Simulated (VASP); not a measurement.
# AlAg (P-6m2) in VASP: single point with r2SCAN

Aim: the single point of AlAg with r2SCAN.

Everything below comes from runs of VASP 6.6.1. Logs are shortened: lines on timing, memory, paths and dates and some standing lists are left out, and cuts for length are marked.

**1. The cell of the first run**

The structure is hexagonal, space group P-6m2 (No. 187). The conventional cell has a = 2.926 Å, b = 2.926 Å, c = 4.428 Å, α = 90.00°, β = 90.00°, γ = 120.00°. Within 3.7 Å of Al (site symmetry -6m2) lie 6 Ag at 2.78 Å and 6 Al at 2.93 Å. Within 3.7 Å of Ag (site symmetry -6m2) lie 6 Al at 2.78 Å and 6 Ag at 2.93 Å.

**2. Single point, r2SCAN**

POSCAR

```
AlAg
1.0
    2.9263865524      0.0000000000      0.0000000000
   -1.4631932762      2.5343250957      0.0000000000
    0.0000000000      0.0000000000      4.4276044300
Al Ag
1 1
Direct
    0.0000000000      0.0000000000      0.5000000000
    0.6666666667      0.3333333333      0.0000000000
```

INCAR.step1

```
ALGO = Normal
EDIFF = 1E-4
ENCUT = 520
GGA = PE
ISMEAR = 0
LASPH = T
LCHARG = F
LREAL = F
LWAVE = T
NBANDS = 14
NELM = 100
PREC = Accurate
SIGMA = 0.15
```

INCAR.step2

```
ALGO = Normal
EDIFF = 1E-6
ENCUT = 520
ISIF = 2
ISMEAR = 0
ISTART = 1
LASPH = T
LCHARG = F
LMIXTAU = T
LREAL = F
LWAVE = F
METAGGA = R2SCAN
NBANDS = 14
NELM = 100
PREC = Accurate
SIGMA = 0.15
```

KPOINTS

```
k-points
0
Gamma
  18 18 12
```

Potentials or basis: VASP PAW PBE potentials, release 64 (Al, Ag).

Run with:

```sh
cat potpaw_PBE.64/Al/POTCAR potpaw_PBE.64/Ag/POTCAR > POTCAR
cp INCAR.step1 INCAR
mpirun -np 1 vasp_std > vasp.out
cp INCAR.step2 INCAR
mpirun -np 1 vasp_std > vasp.out
```

OUTCAR:

```text
EDIFF = 1E-6
   ENCUT = 520
   ISIF = 2
   ISMEAR = 0
   ISTART = 1
   LASPH = T
   LREAL = F
   METAGGA = R2SCAN
   NELM = 100
   PREC = Accurate

 ion  position               nearest neighbor table
   1  0.000  0.000  0.500-   2 2.78   2 2.78   2 2.78   2 2.78   2 2.78   2 2.78
   2  0.667  0.333  0.000-   1 2.78   1 2.78   1 2.78   1 2.78   1 2.78   1 2.78

  LATTYP: Found a hexagonal cell.
 ALAT       =     2.9263865524
 C/A-ratio  =     1.5129937043

  Lattice vectors:

 A1 = (   2.9263865524,   0.0000000000,   0.0000000000)
 A2 = (  -1.4631932762,   2.5343250957,   0.0000000000)
 A3 = (   0.0000000000,   0.0000000000,   4.4276044300)

Analysis of symmetry for initial positions (statically):
=====================================================================
 Subroutine PRICEL returns:
 Original cell was already a primitive cell.

 Routine SETGRP: Setting up the symmetry group for a
 hexagonal supercell.

 Subroutine GETGRP returns: Found 12 space group operations
 (whereof 12 operations were pure point group operations)
 out of a pool of 24 trial point group operations.

The static configuration has the point symmetry D_3h.

Analysis of symmetry for dynamics (positions and initial velocities):
=====================================================================
 Subroutine PRICEL returns:
 Original cell was already a primitive cell.

 Routine SETGRP: Setting up the symmetry group for a
 hexagonal supercell.

 Subroutine GETGRP returns: Found 12 space group operations
 (whereof 12 operations were pure point group operations)
 out of a pool of 24 trial point group operations.

The dynamic configuration has the point symmetry D_3h.

 Subroutine INISYM returns: Found 12 space group operations
 (whereof 12 operations are pure point group operations),
 and found     1 'primitive' translations

----------------------------------------------------------------------------------------

                                     Primitive cell

  volume of cell :      32.8370

  direct lattice vectors                    reciprocal lattice vectors
     2.926386552  0.000000000  0.000000000     0.341718355  0.197291184  0.000000000
    -1.463193276  2.534325096  0.000000000     0.000000000  0.394582369  0.000000000
     0.000000000  0.000000000  4.427604430     0.000000000  0.000000000  0.225855768

  length of vectors
     2.926386552  2.926386552  4.427604430     0.394582369  0.394582369  0.225855768

  position of ions in fractional coordinates (direct lattice)
     0.000000000  0.000000000  0.500000000
     0.666666667  0.333333333  0.000000000

  ion indices of the primitive-cell ions
   primitive index   ion index
                 1           1
                 2           2

----------------------------------------------------------------------------------------

 KPOINTS: k-points

Automatic generation of k-mesh.
 Grid dimensions read from file:
 generate k-points for:   18   18   12

 Generating k-lattice:

  Cartesian coordinates                     Fractional coordinates (reciprocal lattice)
     0.018984353  0.010960621  0.000000000     0.055555556  0.000000000  0.000000000
     0.000000000  0.021921243  0.000000000     0.000000000  0.055555556  0.000000000
     0.000000000  0.000000000  0.018821314     0.000000000  0.000000000  0.083333333

  Length of vectors
     0.021921243  0.021921243  0.018821314

  Shift w.r.t. Gamma in fractional coordinates (k-lattice)
     0.000000000  0.000000000  0.000000000

 Subroutine IBZKPT returns following result:
 ===========================================

 Found    259 irreducible k-points:

 Following reciprocal coordinates:
            Coordinates               Weight
  0.000000  0.000000  0.000000      1.000000
  0.055556  0.000000  0.000000      6.000000
  0.111111  0.000000  0.000000      6.000000
  0.166667  0.000000  0.000000      6.000000
  0.222222  0.000000  0.000000      6.000000
  0.277778  0.000000  0.000000      6.000000
[... 16 lines left out ...]
  0.333333  0.111111  0.000000     12.000000
  0.388889  0.111111  0.000000     12.000000
 [... further k-points ...]
   k-points           NKPTS =    259   k-points in BZ     NKDIM =    259   number of bands    NBANDS=     14
   number of dos      NEDOS =    301   number of ions     NIONS =      2
   total plane-waves  NPLWV =  20736
   dimension x,y,z NGX =    24 NGY =   24 NGZ =   36
   dimension x,y,z NGXF=    48 NGYF=   48 NGZF=   72
   ions per type =               1   1
   NGX,Y,Z   is equivalent  to a cutoff of  13.63, 13.63, 13.52 a.u.
   NGXF,Y,Z  is equivalent  to a cutoff of  27.27, 27.27, 27.03 a.u.
 SYSTEM =  unknown system
   PREC   = accura    normal or accurate (medium, high low for compatibility)
   ISTART =      1    job   : 0-new  1-cont  2-samecut
   ICHARG =      0    charge: 1-file 2-atom 10-const
   ISPIN  =      1    spin polarized calculation?
   LNONCOLLINEAR =      F non collinear calculations
   LSORBIT =      F    spin-orbit coupling
   LASPH  =      T    aspherical Exc in radial PAW
   ENCUT  =  520.0 eV  38.22 Ry    6.18 a.u.   5.44  5.44  8.23*2*pi/ulx,y,z
   NELM   =    100;   NELMIN=  2; NELMDL=  0     # of ELM steps
   EDIFF  = 0.1E-05   stopping-criterion for ELM
   LREAL  =      F    real-space projection
   EDIFFG = 0.1E-04   stopping-criterion for IOM
   NSW    =      0    number of steps for IOM
   IBRION =     -1    ionic relax: 0-MD 1-quasi-New 2-CG
   NFREE  =      0    steps in history (QN), initial steepest desc. (CG)
   ISIF   =      2    stress and relaxation
   ISYM   =      2    0-nonsym 1-usesym 2-fastsym
   POTIM  = 0.5000    time-step for ionic-motion
   TEBEG  =    0.0;   TEEND  =   0.0 temperature during run
   PSTRESS=    0.0 pullay stress
   NELECT =      14.0000    total number of electrons
   NUPDOWN=      -1.0000    fix difference up-down
   EMIN   =  10.00;   EMAX   =-10.00  energy-range for DOS
   EFERMI =   0.00;   METHOD = LEGACY
   ISMEAR =     0;   SIGMA  =   0.15  broadening in eV -4-tet -1-fermi 0-gaus
   EFERMI_NEDOS =   21; number of points for ismear=-14 and -15
   IALGO  =     38    algorithm
   IMIX   =      4    mixing-type and parameters
     AMIX     =   0.40;   BMIX     =  1.00
     AMIX_MAG =   1.60;   BMIX_MAG =  1.00
  volume/ion in A,a.u.               =      16.42       110.80
  Fermi-wavevector in a.u.,A,eV,Ry     =   1.232149  2.328424 20.656245  1.518191
  Thomas-Fermi vector in A             =   2.366931
   LORBIT       =      0    0 simple, 1 ext, 2 COOP (PROOUT), +10 PAW based schemes
   METAGGA = R2SCAN    functional components
   LHFCALC =     F    Hartree Fock is set to
   AEXX    =    0.0000 exact exchange contribution
   IVDW    =     0    specifies the selected vdW correction
   LEPSILON=     F    determine dielectric tensor
   LRPA    =     F    only Hartree local field effects (RPA)
 non-spin polarized calculation
 Gauss-broadening in eV      SIGMA  =   0.15
  energy-cutoff  :      520.00
  volume of cell :       32.84
 maximum number of plane-waves:       911
 NGX is ok and might be reduce to    24
   NGX = 11   NGY = 11   NGZ = 17

 number of electron      14.0000006 magnetization

 Free energy of the ion-electron system (eV)
  ---------------------------------------------------
  ext. energy  EPLUGINS =         0.00000000
  ---------------------------------------------------
  free energy    TOTEN  =       -28.14214822 eV

  energy without entropy =      -28.13646259  energy(sigma->0) =      -28.13930541

 E-fermi :   9.0901     XC(G=0): -12.2005

 val. band max:        9.0688288532   @ k =   0.2778   0.2222   0.1667
 cond. band min:       9.1441227918   @ k =   0.1667   0.1667   0.0000
 fundamental gap:      0.0752939386
 Fermi energy:         9.0900864079

 k-point     1 :       0.0000    0.0000    0.0000
  band No.  band energies     occupation
      1      -1.9693      2.00000
      2       1.8521      2.00000
      3       3.0947      2.00000
      4       3.0947      2.00000
      5       3.9070      2.00000
      6       3.9070      2.00000
      7       5.9883      2.00000
      8       9.4113      0.00246
      9      20.6683      0.00000
     10      20.6683      0.00000
     11      21.7223      0.00000
     12      21.7223      0.00000
     13      22.4296      0.00000
     14      25.6234      0.00000

 k-point     2 :       0.0556    0.0000    0.0000
  band No.  band energies     occupation
      1      -1.8928      2.00000
      2       1.8996      2.00000
      3       3.0678      2.00000
      4       3.1368      2.00000
      5       3.7745      2.00000
      6       3.8968      2.00000
      7       6.1845      2.00000
      8       9.4517      0.00065
      9      19.4187      0.00000
     10      19.9531      0.00000
     11      21.4147      0.00000
     12      22.5535      0.00000
     13      23.3889      0.00000
     14      25.5407      0.00000

 k-point     3 :       0.1111    0.0000    0.0000
  band No.  band energies     occupation
      1      -1.6651      2.00000
      2       2.0305      2.00000
      3       2.9999      2.00000
      4       3.2599      2.00000
      5       3.4759      2.00000
      6       3.8674      2.00000
      7       6.6739      2.00000
      8       9.5752      0.00000
      9      17.4770      0.00000
     10      18.9918      0.00000
     11      20.8601      0.00000
     12      23.8614      0.00000
     13      24.0523      0.00000
     14      24.4658      0.00000

 k-point     4 :       0.1667    0.0000    0.0000
  band No.  band energies     occupation
      1      -1.2927      2.00000
      2       2.1960      2.00000
      3       2.9421      2.00000
      4       3.1389      2.00000
      5       3.4541      2.00000
      6       3.8228      2.00000
      7       7.3285      2.00000
      8       9.7877      0.00000
      9      15.5121      0.00000
     10      18.1105      0.00000
     11      20.2571      0.00000
     12      22.4451      0.00000
     13      25.0505      0.00000
     14      25.3153      0.00000

 k-point     5 :       0.2222    0.0000    0.0000
  band No.  band energies     occupation
      1      -0.7880      2.00000
      2       2.2779      2.00000
      3       2.8224      2.00000
      4       3.0130      2.00000
      5       3.7024      2.00000
      6       3.7685      2.00000
      7       8.0876      2.00000
      8      10.0918      0.00000
      9      13.6371      0.00000
     10      17.3351      0.00000
     11      19.6844      0.00000
[... 276 lines left out ...]
 k-point    22 :       0.2778    0.1111    0.0000
  band No.  band energies     occupation
      1       0.7036      2.00000
      2       2.2647      2.00000
      3       2.3530      2.00000
      4       3.2844      2.00000
      5       3.5395      2.00000
      6       4.5461      2.00000
      7      10.0769      0.00000
      8      10.1050      0.00000
      9      11.5891      0.00000
     10      13.9431      0.00000
     11      17.9893      0.00000
     12      20.1114      0.00000
     13      21.9946      0.00000
     14      22.0821      0.00000

 k-point    23 :       0.3333    0.1111    0.0000
  band No.  band energies     occupation
      1       1.3318      2.00000
      2       2.2104      2.00000
      3       2.2250      2.00000
      4       3.4755      2.00000
      5       3.5731      2.00000
      6       4.8540      2.00000
      7       8.7271      1.99938
      8      11.0277      0.00000
      9      12.1494      0.00000
     10      13.6917      0.00000
     11      16.7041      0.00000
     12      18.5500      0.00000
     13      21.5145      0.00000
     14      21.6675      0.00000

 k-point    24 :       0.3889    0.1111    0.0000
  band No.  band energies     occupation
      1       1.6915      2.00000
      2       2.1480      2.00000
      3       2.3216      2.00000
      4       3.4334      2.00000
      5       3.8148      2.00000
      6       5.1644      2.00000
      7       7.5757      2.00000
      8      11.8841      0.00000
      9      12.5947      0.00000
     10      13.8612      0.00000
     11      15.6225      0.00000
     12      17.1570      0.00000
     13      21.2614      0.00000
     14      21.4220      0.00000

 [... further k-points ...]

------------------------ aborting loop because EDIFF is reached ----------------------------------------

  FORCE on cell =-STRESS in cart. coord.  units (eV):
  Direction    XX          YY          ZZ          XY          YZ          ZX
  --------------------------------------------------------------------------------------
  -------------------------------------------------------------------------------------
  Total       -0.0050517     -0.0050517     -0.1182356      0.0000000      0.0000000      0.0000000
  in kB       -0.2464829     -0.2464829     -5.7689419      0.0000000      0.0000000      0.0000000
  external PRESSURE =      -2.0873026 kB  Pullay stress =       0.0000000 kB

 VOLUME and BASIS-vectors are now :
 -----------------------------------------------------------------------------
  energy-cutoff  :      520.00
  volume of cell :       32.84
      direct lattice vectors                 reciprocal lattice vectors
     2.926386552  0.000000000  0.000000000     0.341718355  0.197291184  0.000000000
    -1.463193276  2.534325096  0.000000000     0.000000000  0.394582369  0.000000000
     0.000000000  0.000000000  4.427604430     0.000000000  0.000000000  0.225855768

 POSITION                                       TOTAL-FORCE (eV/Angst)
 -----------------------------------------------------------------------------------
      0.00000      0.00000      2.21380         0.000000      0.000000      0.000000
      1.46319      0.84478      0.00000        -0.000000      0.000000      0.000000
 -----------------------------------------------------------------------------------
    total drift:                               -0.000004      0.000002      0.000000

  FREE ENERGIE OF THE ION-ELECTRON SYSTEM (eV)
  ---------------------------------------------------
  free  energy   TOTEN  =       -28.1421482225 eV

  energy  without entropy=      -28.1364625908  energy(sigma->0) =      -28.13930541
```

Wall time 13 min (1 thread of AMD EPYC 7R43 (Zen 3), shared host); peak memory 0.22 GiB.

Results:

```yaml
Free_energy: -28.1421 eV
Pressure: -0.2 GPa
Band_gap_on_the_k_mesh: zero (bands 7 and 8 overlap by 2.64 eV)
```

Levels at points of the mesh, in eV from the Fermi level:
```csv
k point,band 3,band 4,band 5,band 6,band 7,band 8,band 9,band 10,band 11,band 12
"(0.00, 0.00, 0.00)",-6.00,-6.00,-5.18,-5.18,-3.10,0.32,11.58,11.58,12.63,12.63
"(0.50, 0.00, 0.00)",-6.72,-5.51,-4.61,-4.38,-2.10,2.86,4.13,5.94,6.31,7.23
"(0.00, 0.00, 0.50)",-6.39,-5.99,-5.99,-5.22,-5.22,6.87,10.08,12.20,12.20,13.06
"(0.50, 0.00, 0.50)",-5.64,-5.57,-4.38,-3.88,-1.70,-0.85,1.25,8.09,8.13,10.16
```

Caveat: the PAW data sets were made with another functional, which shifts forces and pressure a little.
